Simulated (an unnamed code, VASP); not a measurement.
## Cross-check of AlP between VASP and the unnamed code

Aim: how closely do two programs agree when they are given the same cell, functional and k mesh? The cell is taken from a series of runs on this material, whose earlier steps may have relaxed, scaled, displaced or heated it; both programs get it as it stands.

Program: the unnamed code. Level of theory: plane waves, with VASP 6.6.1 beside it; LDA. Results are calculated unless marked as measured.

### Step 1. The starting structure

It takes space group F-43m (No. 216, cubic). Conventional cell: a = 5.451 Å, b = 5.451 Å, c = 5.451 Å, α = 90.00°, β = 90.00°, γ = 90.00°. Nearest to Al lie 4 P at 2.36 Å. Nearest to P lie 4 Al at 2.36 Å. Farther neighbours are not listed.

As a file:

```cif
data_structure
_symmetry_space_group_name_H-M 'F-43m'
_symmetry_Int_Tables_number 216
_cell_length_a 5.4510
_cell_length_b 5.4510
_cell_length_c 5.4510
_cell_angle_alpha 90.000
_cell_angle_beta 90.000
_cell_angle_gamma 90.000
_cell_volume 161.97
loop_
_atom_site_label
_atom_site_type_symbol
_atom_site_symmetry_multiplicity
_atom_site_Wyckoff_symbol
_atom_site_fract_x
_atom_site_fract_y
_atom_site_fract_z
_atom_site_occupancy
Al1 Al 4 a 0.00000 0.00000 0.00000 1
P1 P 4 d 0.25000 0.25000 0.75000 1
```

### Step 2. VASP: zone-centre phonons, LDA

Second derivatives magnify differences that forces hide, and they need a tight electronic threshold.

Lines of VASP's logs that name or quote its potential files are left out.

Contents of INCAR:

```
SYSTEM = AlP
PREC = Accurate
ENCUT = 500
EDIFF = 1E-08
NELM = 120
ISMEAR = 0
SIGMA = 0.01
LREAL = .FALSE.
ALGO = Normal
GGA = PW92
NBANDS = 10
LORBIT = 11
LWAVE = .FALSE.
LCHARG = .FALSE.
ISIF = 2
IBRION = 8
LEPSILON = .TRUE.
LASPH = .TRUE.
GGA_COMPAT = .FALSE.
EFERMI = MIDGAP
```

Contents of POSCAR:

```
AlP
1.0
    0.0000000000      2.7255000000      2.7255000000
    2.7255000000      0.0000000000      2.7255000000
    2.7255000000      2.7255000000      0.0000000000
Al P
1 1
Direct
    0.0000000000      0.0000000000      0.0000000000
    0.2500000000      0.2500000000      0.2500000000
```

Contents of KPOINTS:

```
Automatic mesh
0
Gamma
8 8 8
0 0 0
```

Potentials, in the order of the species: Al and P (LDA family, release 64).

Launch:

```bash
mpirun -np 1 vasp_std
```

Numbers of over 12 decimals in the logs are rounded to 6 here.

The log of the run:

```text
[banner, memory and clock lines left out]
running    1 mpi-ranks, on    1 nodes
 distrk:  each k-point on    1 cores,    1 groups
 distr:  one band on    1 cores,    1 groups

 POSCAR found type information on POSCAR AlP
 POSCAR found :  2 types and       2 ions
|                                                                             |
|               ----> ADVICE to this user running VASP <----                  |
|                                                                             |
|     You enforced a specific xc type in the INCAR file but a different       |
|     [... a line on the potential file left out ...]
|     I HOPE YOU KNOW WHAT YOU ARE DOING!                                     |
|                                                                             |

 LDA part: xc-table for (Slater(with rela. corr.)+PW92), standard interpolation
 POSCAR, INCAR and KPOINTS ok, starting setup
 FFT: planning ... GRIDC
 FFT: planning ... GRID_SOFT
 FFT: planning ... GRID
 WAVECAR not read
 entering main loop
       N       E                     dE             d eps       ncg     rms          rms(c)
DAV:   1     0.974358642414E+01    0.97436E+01   -0.30905E+03   588   0.591E+02
DAV:   2    -0.109314805616E+02   -0.20675E+02   -0.19199E+02   792   0.872E+01
DAV:   3    -0.118352601559E+02   -0.90378E+00   -0.90285E+00   750   0.184E+01
DAV:   4    -0.118417388522E+02   -0.64787E-02   -0.64781E-02   732   0.186E+00
DAV:   5    -0.118418017507E+02   -0.62899E-04   -0.62898E-04   702   0.165E-01    0.465E+00
DAV:   6    -0.114765853510E+02    0.36522E+00   -0.73734E-01   638   0.337E+00    0.289E+00
DAV:   7    -0.114119337196E+02    0.64652E-01   -0.22961E-01   734   0.202E+00    0.145E+00
DAV:   8    -0.114068039726E+02    0.51297E-02   -0.17628E-02   616   0.655E-01    0.189E-01
DAV:   9    -0.114066437216E+02    0.16025E-03   -0.11834E-03   630   0.186E-01    0.591E-02
DAV:  10    -0.114066581679E+02   -0.14446E-04   -0.42193E-05   686   0.367E-02    0.169E-02
DAV:  11    -0.114066601553E+02   -0.19875E-05   -0.43272E-06   704   0.120E-02    0.121E-02
DAV:  12    -0.114066599526E+02    0.20272E-06   -0.14072E-06   642   0.512E-03    0.237E-03
DAV:  13    -0.114066599429E+02    0.96819E-08   -0.57187E-08   658   0.135E-03
   1 F= -.11406660E+02 E0= -.11406660E+02  d E =0.000000E+00
 Linear response reoptimize wavefunctions to high precision
DAV:   1    -0.114066599419E+02    0.10039E-08   -0.38924E-09   650   0.335E-04
DAV:   2    -0.114066599420E+02   -0.43713E-10   -0.37176E-11   328   0.467E-05
 Linear response G [H, r] |phi>, progress :
  Direction:   1
       N       E                     dE             d eps       ncg     rms
RMM:   1    -0.452069383056E+02   -0.45207E+02   -0.43052E+01  1486   0.438E+01
RMM:   2    -0.325591367729E+02    0.12648E+02   -0.41966E+00   962   0.121E+01
RMM:   3    -0.325352442335E+02    0.23893E-01   -0.10031E-01   965   0.207E+00
RMM:   4    -0.325356763378E+02   -0.43210E-03   -0.78115E-04  1007   0.324E-01
RMM:   5    -0.325358011390E+02   -0.12480E-03    0.17843E-04   997   0.564E-02
RMM:   6    -0.325358242544E+02   -0.23115E-04    0.29773E-05  1039   0.112E-02
RMM:   7    -0.325358271613E+02   -0.29069E-05    0.50384E-07  1030   0.225E-03
RMM:   8    -0.325358276187E+02   -0.45749E-06   -0.42209E-07  1068   0.571E-04
RMM:   9    -0.325358285086E+02   -0.88984E-06   -0.10769E-06   826   0.211E-04
RMM:  10    -0.325358285042E+02    0.43778E-08    0.58309E-06   672   0.143E-04
RMM:  11    -0.325358285016E+02    0.26547E-08   -0.27948E-06   504   0.129E-04
RMM:  12    -0.325358285027E+02   -0.11230E-08   -0.28449E-06   446   0.127E-04
RMM:  13    -0.325358285018E+02    0.92180E-09   -0.15486E-06   371   0.127E-04
RMM:  14    -0.325358285018E+02   -0.31861E-10   -0.13932E-06   309   0.127E-04
 Linear response G [H, r] |phi>, progress :
  Direction:   2
       N       E                     dE             d eps       ncg     rms
RMM:   1    -0.436477798778E+02   -0.43648E+02   -0.59335E+01  1460   0.423E+01
RMM:   2    -0.333682623881E+02    0.10280E+02   -0.32600E+00   963   0.114E+01
RMM:   3    -0.333744187655E+02   -0.61564E-02   -0.73876E-02   966   0.188E+00
RMM:   4    -0.333753670940E+02   -0.94833E-03   -0.57243E-04  1002   0.302E-01
RMM:   5    -0.333754841685E+02   -0.11707E-03    0.18079E-04  1005   0.531E-02
RMM:   6    -0.333755065726E+02   -0.22404E-04    0.32778E-05  1038   0.106E-02
RMM:   7    -0.333755093738E+02   -0.28012E-05    0.19264E-05  1032   0.215E-03
RMM:   8    -0.333755098115E+02   -0.43767E-06    0.73605E-06  1057   0.548E-04
RMM:   9    -0.333755099912E+02   -0.17971E-06    0.77753E-07   820   0.206E-04
RMM:  10    -0.333755099686E+02    0.22632E-07    0.61223E-06   641   0.142E-04
RMM:  11    -0.333755099676E+02    0.97391E-09   -0.20967E-06   500   0.129E-04
RMM:  12    -0.333755099685E+02   -0.90134E-09    0.23116E-06   461   0.128E-04
[...]
RMM:  10    -0.205642359003E+02    0.57827E-07   -0.24392E-07   706   0.152E-04
RMM:  11    -0.205642358995E+02    0.76803E-09    0.87784E-07   524   0.135E-04
RMM:  12    -0.205642358996E+02   -0.10048E-09   -0.60879E-06   419   0.135E-04
RMM:  13    -0.205642358995E+02    0.10069E-09   -0.44182E-06   319   0.135E-04
RMM:  14    -0.205642358995E+02    0.19931E-10   -0.46463E-06   279   0.135E-04
[...]
RMM:   5    -0.910101206055E+00   -0.14431E-01   -0.10569E-03  3106   0.197E-01    0.504E-02
RMM:   6    -0.910352380639E+00   -0.25117E-03   -0.28144E-05  3221   0.334E-02    0.288E-02
RMM:   7    -0.910803903677E+00   -0.45152E-03   -0.24512E-06  3225   0.976E-03    0.163E-03
RMM:   8    -0.910833236431E+00   -0.29333E-04   -0.23059E-07  3321   0.223E-03    0.417E-04
RMM:   9    -0.910837391428E+00   -0.41550E-05   -0.35940E-08  3304   0.631E-04    0.313E-04
RMM:  10    -0.910838230486E+00   -0.83906E-06    0.50098E-08  3054   0.122E-04    0.998E-05
RMM:  11    -0.910838017423E+00    0.21306E-06   -0.22380E-07  2330   0.509E-05    0.626E-06
 change of polarisation eV/A/(eV/A) component  1 :     1.701     0.539     0.302
 dielectric tensor                  component  1 :     8.602     2.409     1.350
 Linear response to external field, progress :
  Direction:   2
       N       E                     dE             d eps       ncg     rms          rms(c)
RMM:   1    -0.910096089029E+00   -0.91010E+00   -0.38456E+00  4328   0.332E+00
RMM:   2    -0.939646860883E+00   -0.29551E-01   -0.14077E-02  3114   0.676E-01    0.147E+00
RMM:   3    -0.879479392030E+00    0.60167E-01   -0.42552E-02  3058   0.896E-01    0.754E-01
RMM:   4    -0.895669929895E+00   -0.16191E-01   -0.26598E-02  3137   0.742E-01    0.202E-01
RMM:   5    -0.910102383721E+00   -0.14432E-01   -0.10568E-03  3103   0.197E-01    0.504E-02
RMM:   6    -0.910352781696E+00   -0.25040E-03   -0.28102E-05  3219   0.334E-02    0.288E-02
RMM:   7    -0.910804058316E+00   -0.45128E-03   -0.24221E-06  3224   0.975E-03    0.163E-03
RMM:   8    -0.910833448996E+00   -0.29391E-04   -0.21337E-07  3315   0.223E-03    0.418E-04
RMM:   9    -0.910837625399E+00   -0.41764E-05    0.23428E-08  3316   0.632E-04    0.313E-04
RMM:  10    -0.910838461327E+00   -0.83593E-06    0.38681E-07  3055   0.124E-04    0.992E-05
RMM:  11    -0.910838247015E+00    0.21431E-06    0.11914E-07  2330   0.525E-05    0.656E-06
 change of polarisation eV/A/(eV/A) component  2 :     0.513     1.701     0.291
 dielectric tensor                  component  2 :     2.293     8.602     1.301
 Linear response to external field, progress :
  Direction:   3
       N       E                     dE             d eps       ncg     rms          rms(c)
RMM:   1    -0.910077535381E+00   -0.91008E+00   -0.38455E+00  4328   0.332E+00
RMM:   2    -0.939646870313E+00   -0.29569E-01   -0.14077E-02  3115   0.676E-01    0.147E+00
RMM:   3    -0.879479708112E+00    0.60167E-01   -0.42559E-02  3060   0.896E-01    0.754E-01
RMM:   4    -0.895670100997E+00   -0.16190E-01   -0.26603E-02  3137   0.742E-01    0.202E-01
RMM:   5    -0.910102687004E+00   -0.14433E-01   -0.10571E-03  3104   0.197E-01    0.504E-02
RMM:   6    -0.910352577848E+00   -0.24989E-03   -0.28107E-05  3218   0.334E-02    0.288E-02
RMM:   7    -0.910803960233E+00   -0.45138E-03   -0.24386E-06  3221   0.976E-03    0.163E-03
RMM:   8    -0.910833401281E+00   -0.29441E-04   -0.22899E-07  3324   0.223E-03    0.417E-04
RMM:   9    -0.910837573851E+00   -0.41726E-05   -0.31189E-08  3309   0.632E-04    0.313E-04
RMM:  10    -0.910838411556E+00   -0.83771E-06    0.88834E-08  3060   0.122E-04    0.995E-05
RMM:  11    -0.910838197190E+00    0.21437E-06   -0.28866E-07  2335   0.506E-05    0.654E-06
 change of polarisation eV/A/(eV/A) component  3 :     0.408     0.433     1.701
 dielectric tensor                  component  3 :     1.824     1.935     8.602
 Linear response DOF=           2
 Linear response progress:
  Degree of freedom:   1/  2
       N       E                     dE             d eps       ncg     rms          rms(c)
RMM:   1    -0.706035752570E-02   -0.70604E-02   -0.36352E-04  4488   0.570E-01
RMM:   2    -0.591652140212E-02    0.11438E-02   -0.39341E-04  2960   0.134E-01    0.678E-02
RMM:   3    -0.585542313613E-02    0.61098E-04   -0.13915E-05  3118   0.290E-02    0.400E-02
RMM:   4    -0.584741032026E-02    0.80128E-05   -0.29996E-06  3025   0.264E-02    0.600E-03
RMM:   5    -0.583962587108E-02    0.77844E-05   -0.28485E-06  3176   0.619E-03    0.897E-04
RMM:   6    -0.583748848200E-02    0.21374E-05    0.66134E-07  3216   0.105E-03    0.401E-04
RMM:   7    -0.583599058360E-02    0.14979E-05    0.85431E-07  3204   0.377E-04    0.750E-05
RMM:   8    -0.583605735618E-02   -0.66773E-07    0.12343E-07  3258   0.733E-05    0.296E-05
RMM:   9    -0.583604467265E-02    0.12684E-07    0.21431E-07  3302   0.240E-05    0.288E-06
RMM:  10    -0.583604658411E-02   -0.19115E-08    0.16658E-07  3386   0.521E-06    0.146E-06
RMM:  11    -0.583604366894E-02    0.29152E-08    0.14740E-07  2513   0.223E-06    0.230E-07
RMM:  12    -0.583604373693E-02   -0.67984E-10    0.15331E-07  1386   0.176E-06    0.645E-08
 first order change of Fermi-energy  -0.92316E+00
 force on displaced ion       1 direction 1 : -10.057  -0.000  -0.000
 Born effective charge ion    1 direction 1 :   2.210   0.000   0.000
 Linear response progress:
  Degree of freedom:   2/  2
       N       E                     dE             d eps       ncg     rms          rms(c)
RMM:   1    -0.501302997217E-01   -0.50130E-01    0.40417E-02  4422   0.148E+00
RMM:   2    -0.490001615398E-01    0.11301E-02   -0.64995E-04  2959   0.212E-01    0.114E-01
RMM:   3    -0.492873005365E-01   -0.28714E-03   -0.92350E-05  3029   0.582E-02    0.607E-02
RMM:   4    -0.497422412468E-01   -0.45494E-03   -0.77845E-05  3040   0.443E-02    0.139E-02
RMM:   5    -0.497352458287E-01    0.69954E-05    0.20719E-06  3156   0.135E-02    0.591E-03
RMM:   6    -0.497366964021E-01   -0.14506E-05    0.12723E-06  3238   0.185E-03    0.504E-03
RMM:   7    -0.497401504926E-01   -0.34541E-05    0.87829E-07  3184   0.106E-03    0.736E-04
RMM:   8    -0.497394301143E-01    0.72038E-06    0.92726E-07  3277   0.201E-04    0.124E-04
RMM:   9    -0.497391612163E-01    0.26890E-06    0.85170E-07  3247   0.678E-05    0.118E-05
RMM:  10    -0.497392021922E-01   -0.40976E-07    0.75627E-07  3402   0.161E-05    0.965E-06
RMM:  11    -0.497392251546E-01   -0.22962E-07    0.73550E-07  3293   0.952E-06    0.113E-06
RMM:  12    -0.497392195727E-01    0.55819E-08    0.75579E-07  2300   0.696E-06    0.302E-07
RMM:  13    -0.497392196627E-01   -0.90013E-10    0.73972E-07  1201   0.658E-06    0.771E-08
 first order change of Fermi-energy   0.92350E+00
 force on displaced ion       2 direction 1 : -10.060   0.000   0.000
 Born effective charge ion    2 direction 1 :  -2.267   0.000   0.000
 Born effective charges drift removed
 Linear response finished
```

Parts of OUTCAR (step 2):

```text
ion  position               nearest neighbor table
   1  0.000  0.000  0.000-   2 2.36   2 2.36   2 2.36   2 2.36
   2  0.250  0.250  0.250-   1 2.36   1 2.36   1 2.36   1 2.36

  LATTYP: Found a face centered cubic cell.
 ALAT       =     5.4510000000

 Subroutine GETGRP returns: Found 24 space group operations
 (whereof 24 operations were pure point group operations)

The static configuration has the point symmetry T_d .

 Found     29 irreducible k-points:

   k-points           NKPTS =     29   k-points in BZ     NKDIM =     29   number of bands    NBANDS=     10

   dimension x,y,z NGX =    28 NGY =   28 NGZ =   28
   dimension x,y,z NGXF=    56 NGYF=   56 NGZF=   56

   ENCUT  =  500.0 eV  36.75 Ry    6.06 a.u.   7.03  7.03  7.03*2*pi/ulx,y,z

   NELECT =       8.0000    total number of electrons

 k-points in reciprocal lattice and weights: Automatic mesh
   0.00000000  0.00000000  0.00000000       0.002
   0.12500000  0.00000000  0.00000000       0.016
   0.25000000  0.00000000  0.00000000       0.016
   0.37500000  0.00000000  0.00000000       0.016
   0.50000000  0.00000000  0.00000000       0.008
   0.12500000  0.12500000  0.00000000       0.012
   0.25000000  0.12500000  0.00000000       0.047
   0.37500000  0.12500000  0.00000000       0.047
   0.50000000  0.12500000  0.00000000       0.047
[...]
-0.37500000  0.50000000  0.12500000       0.023
  -0.25000000  0.50000000  0.25000000       0.012

 average (electrostatic) potential at core
       1 -73.2388       2 -83.7188

  Total       -0.2086246     -0.2086246     -0.2086246      0.0000000      0.0000000      0.0000000
  in kB       -8.2548203     -8.2548203     -8.2548203      0.0000000      0.0000000      0.0000000
  external PRESSURE =      -8.2548203 kB  Pullay stress =       0.0000000 kB

  energy-cutoff  :      500.00
  volume of cell :       40.49
      direct lattice vectors                 reciprocal lattice vectors
     0.000000000  2.725500000  2.725500000    -0.183452578  0.183452578  0.183452578
     2.725500000  0.000000000  2.725500000     0.183452578 -0.183452578  0.183452578
     2.725500000  2.725500000  0.000000000     0.183452578  0.183452578 -0.183452578

 POSITION                                       TOTAL-FORCE (eV/Angst)
 -----------------------------------------------------------------------------------
      0.00000      0.00000      0.00000         0.000000      0.000000      0.000000
      1.36275      1.36275      1.36275        -0.000000     -0.000000     -0.000000
 -----------------------------------------------------------------------------------
    total drift:                               -0.000000     -0.000000      0.000000

 MACROSCOPIC STATIC DIELECTRIC TENSOR (including local field effects in DFT)
 ------------------------------------------------------
           8.601852    -0.000000    -0.000000
          -0.000000     8.601852    -0.000000
           0.000000    -0.000000     8.601852
 ------------------------------------------------------

 PIEZOELECTRIC TENSOR (including local field effects)  for field in x, y, z        (C/m^2)
          XX          YY          ZZ          XY          YZ          ZX
  --------------------------------------------------------------------------------
  x     0.00000     0.00000    -0.00000     0.00000    -0.68082     0.00000
  y     0.00000     0.00000     0.00000    -0.00000    -0.00000    -0.68082
  z     0.00000    -0.00000     0.00000    -0.68082    -0.00000     0.00000

 BORN EFFECTIVE CHARGES (including local field effects) (in |e|, cummulative output)
 ---------------------------------------------------------------------------------
 ion    1
    1     2.23694     0.00000     0.00000
    2     0.00000     2.23694     0.00000
    3     0.00000     0.00000     2.23694
 ion    2
    1    -2.23694     0.00000     0.00000
    2     0.00000    -2.23694     0.00000
    3     0.00000    -0.00000    -2.23694

 Eigenvectors and eigenvalues of the dynamical matrix
 ----------------------------------------------------

   1 f  =   13.056636 THz    82.037266 2PiTHz  435.522510 cm-1    53.997885 meV
             X         Y         Z           dx          dy          dz
      0.000000  0.000000  0.000000    -0.731003   -0.000000    0.000000
      1.362750  1.362750  1.362750     0.682374   -0.000000    0.000000

   2 f  =   13.056636 THz    82.037266 2PiTHz  435.522510 cm-1    53.997885 meV
             X         Y         Z           dx          dy          dz
      0.000000  0.000000  0.000000     0.000000    0.731003    0.000000
      1.362750  1.362750  1.362750    -0.000000   -0.682374    0.000000

   3 f  =   13.056636 THz    82.037266 2PiTHz  435.522510 cm-1    53.997885 meV
             X         Y         Z           dx          dy          dz
      0.000000  0.000000  0.000000     0.000000    0.000000    0.731003
      1.362750  1.362750  1.362750     0.000000    0.000000   -0.682374

   4 f/i=    0.001097 THz     0.006894 2PiTHz    0.036601 cm-1     0.004538 meV
             X         Y         Z           dx          dy          dz
      0.000000  0.000000  0.000000     0.137869   -0.302208    0.596068
      1.362750  1.362750  1.362750     0.147695   -0.323744    0.638546

   5 f/i=    0.001097 THz     0.006894 2PiTHz    0.036601 cm-1     0.004538 meV
             X         Y         Z           dx          dy          dz
      0.000000  0.000000  0.000000    -0.533988   -0.415778   -0.087290
      1.362750  1.362750  1.362750    -0.572042   -0.445408   -0.093511

   6 f/i=    0.001097 THz     0.006894 2PiTHz    0.036601 cm-1     0.004538 meV
             X         Y         Z           dx          dy          dz
      0.000000  0.000000  0.000000    -0.401850    0.448814    0.320496
      1.362750  1.362750  1.362750    -0.430487    0.480798    0.343336

 MACROSCOPIC STATIC DIELECTRIC TENSOR IONIC CONTRIBUTION
 ------------------------------------------------------
           2.223185     0.000000    -0.000000
           0.000000     2.223185    -0.000000
          -0.000000    -0.000000     2.223185
 ------------------------------------------------------

 ELASTIC MODULI CONTR FROM IONIC RELAXATION (kBar)
 Direction    XX          YY          ZZ          XY          YZ          ZX
 --------------------------------------------------------------------------------
 XX          -0.0000      0.0000      0.0000     -0.0000      0.0000      0.0000
 YY           0.0000     -0.0000      0.0000     -0.0000     -0.0000     -0.0000
 ZZ           0.0000      0.0000     -0.0000      0.0000     -0.0000      0.0000
 XY          -0.0000     -0.0000      0.0000   -252.9522      0.0000      0.0000
 YZ           0.0000     -0.0000     -0.0000      0.0000   -252.9522     -0.0000
 ZX           0.0000     -0.0000      0.0000      0.0000     -0.0000   -252.9522
 --------------------------------------------------------------------------------

 PIEZOELECTRIC TENSOR IONIC CONTR  for field in x, y, z        (C/m^2)
          XX          YY          ZZ          XY          YZ          ZX
  --------------------------------------------------------------------------------
  x    -0.00000     0.00000     0.00000    -0.00000     0.70563     0.00000
  y    -0.00000     0.00000    -0.00000    -0.00000     0.00000     0.70563
  z     0.00000     0.00000    -0.00000     0.70563    -0.00000    -0.00000
```

[end of part 1 of 2]

[Lines on the potential files, build, host, timing and source positions are cut from VASP's logs without a mark.]

[Logs are printed without paths, hosts, clocks, repeated set-up lines and the standing remarks that a program may print on its own settings, such as how far it seeks lower states.]

[Hosts, paths, dates, database ids (printed as entryN), source tags and the programs' standing remarks are cut or masked in the printed files.]

[VASP runs that did not converge can be left out without a line of their own.]
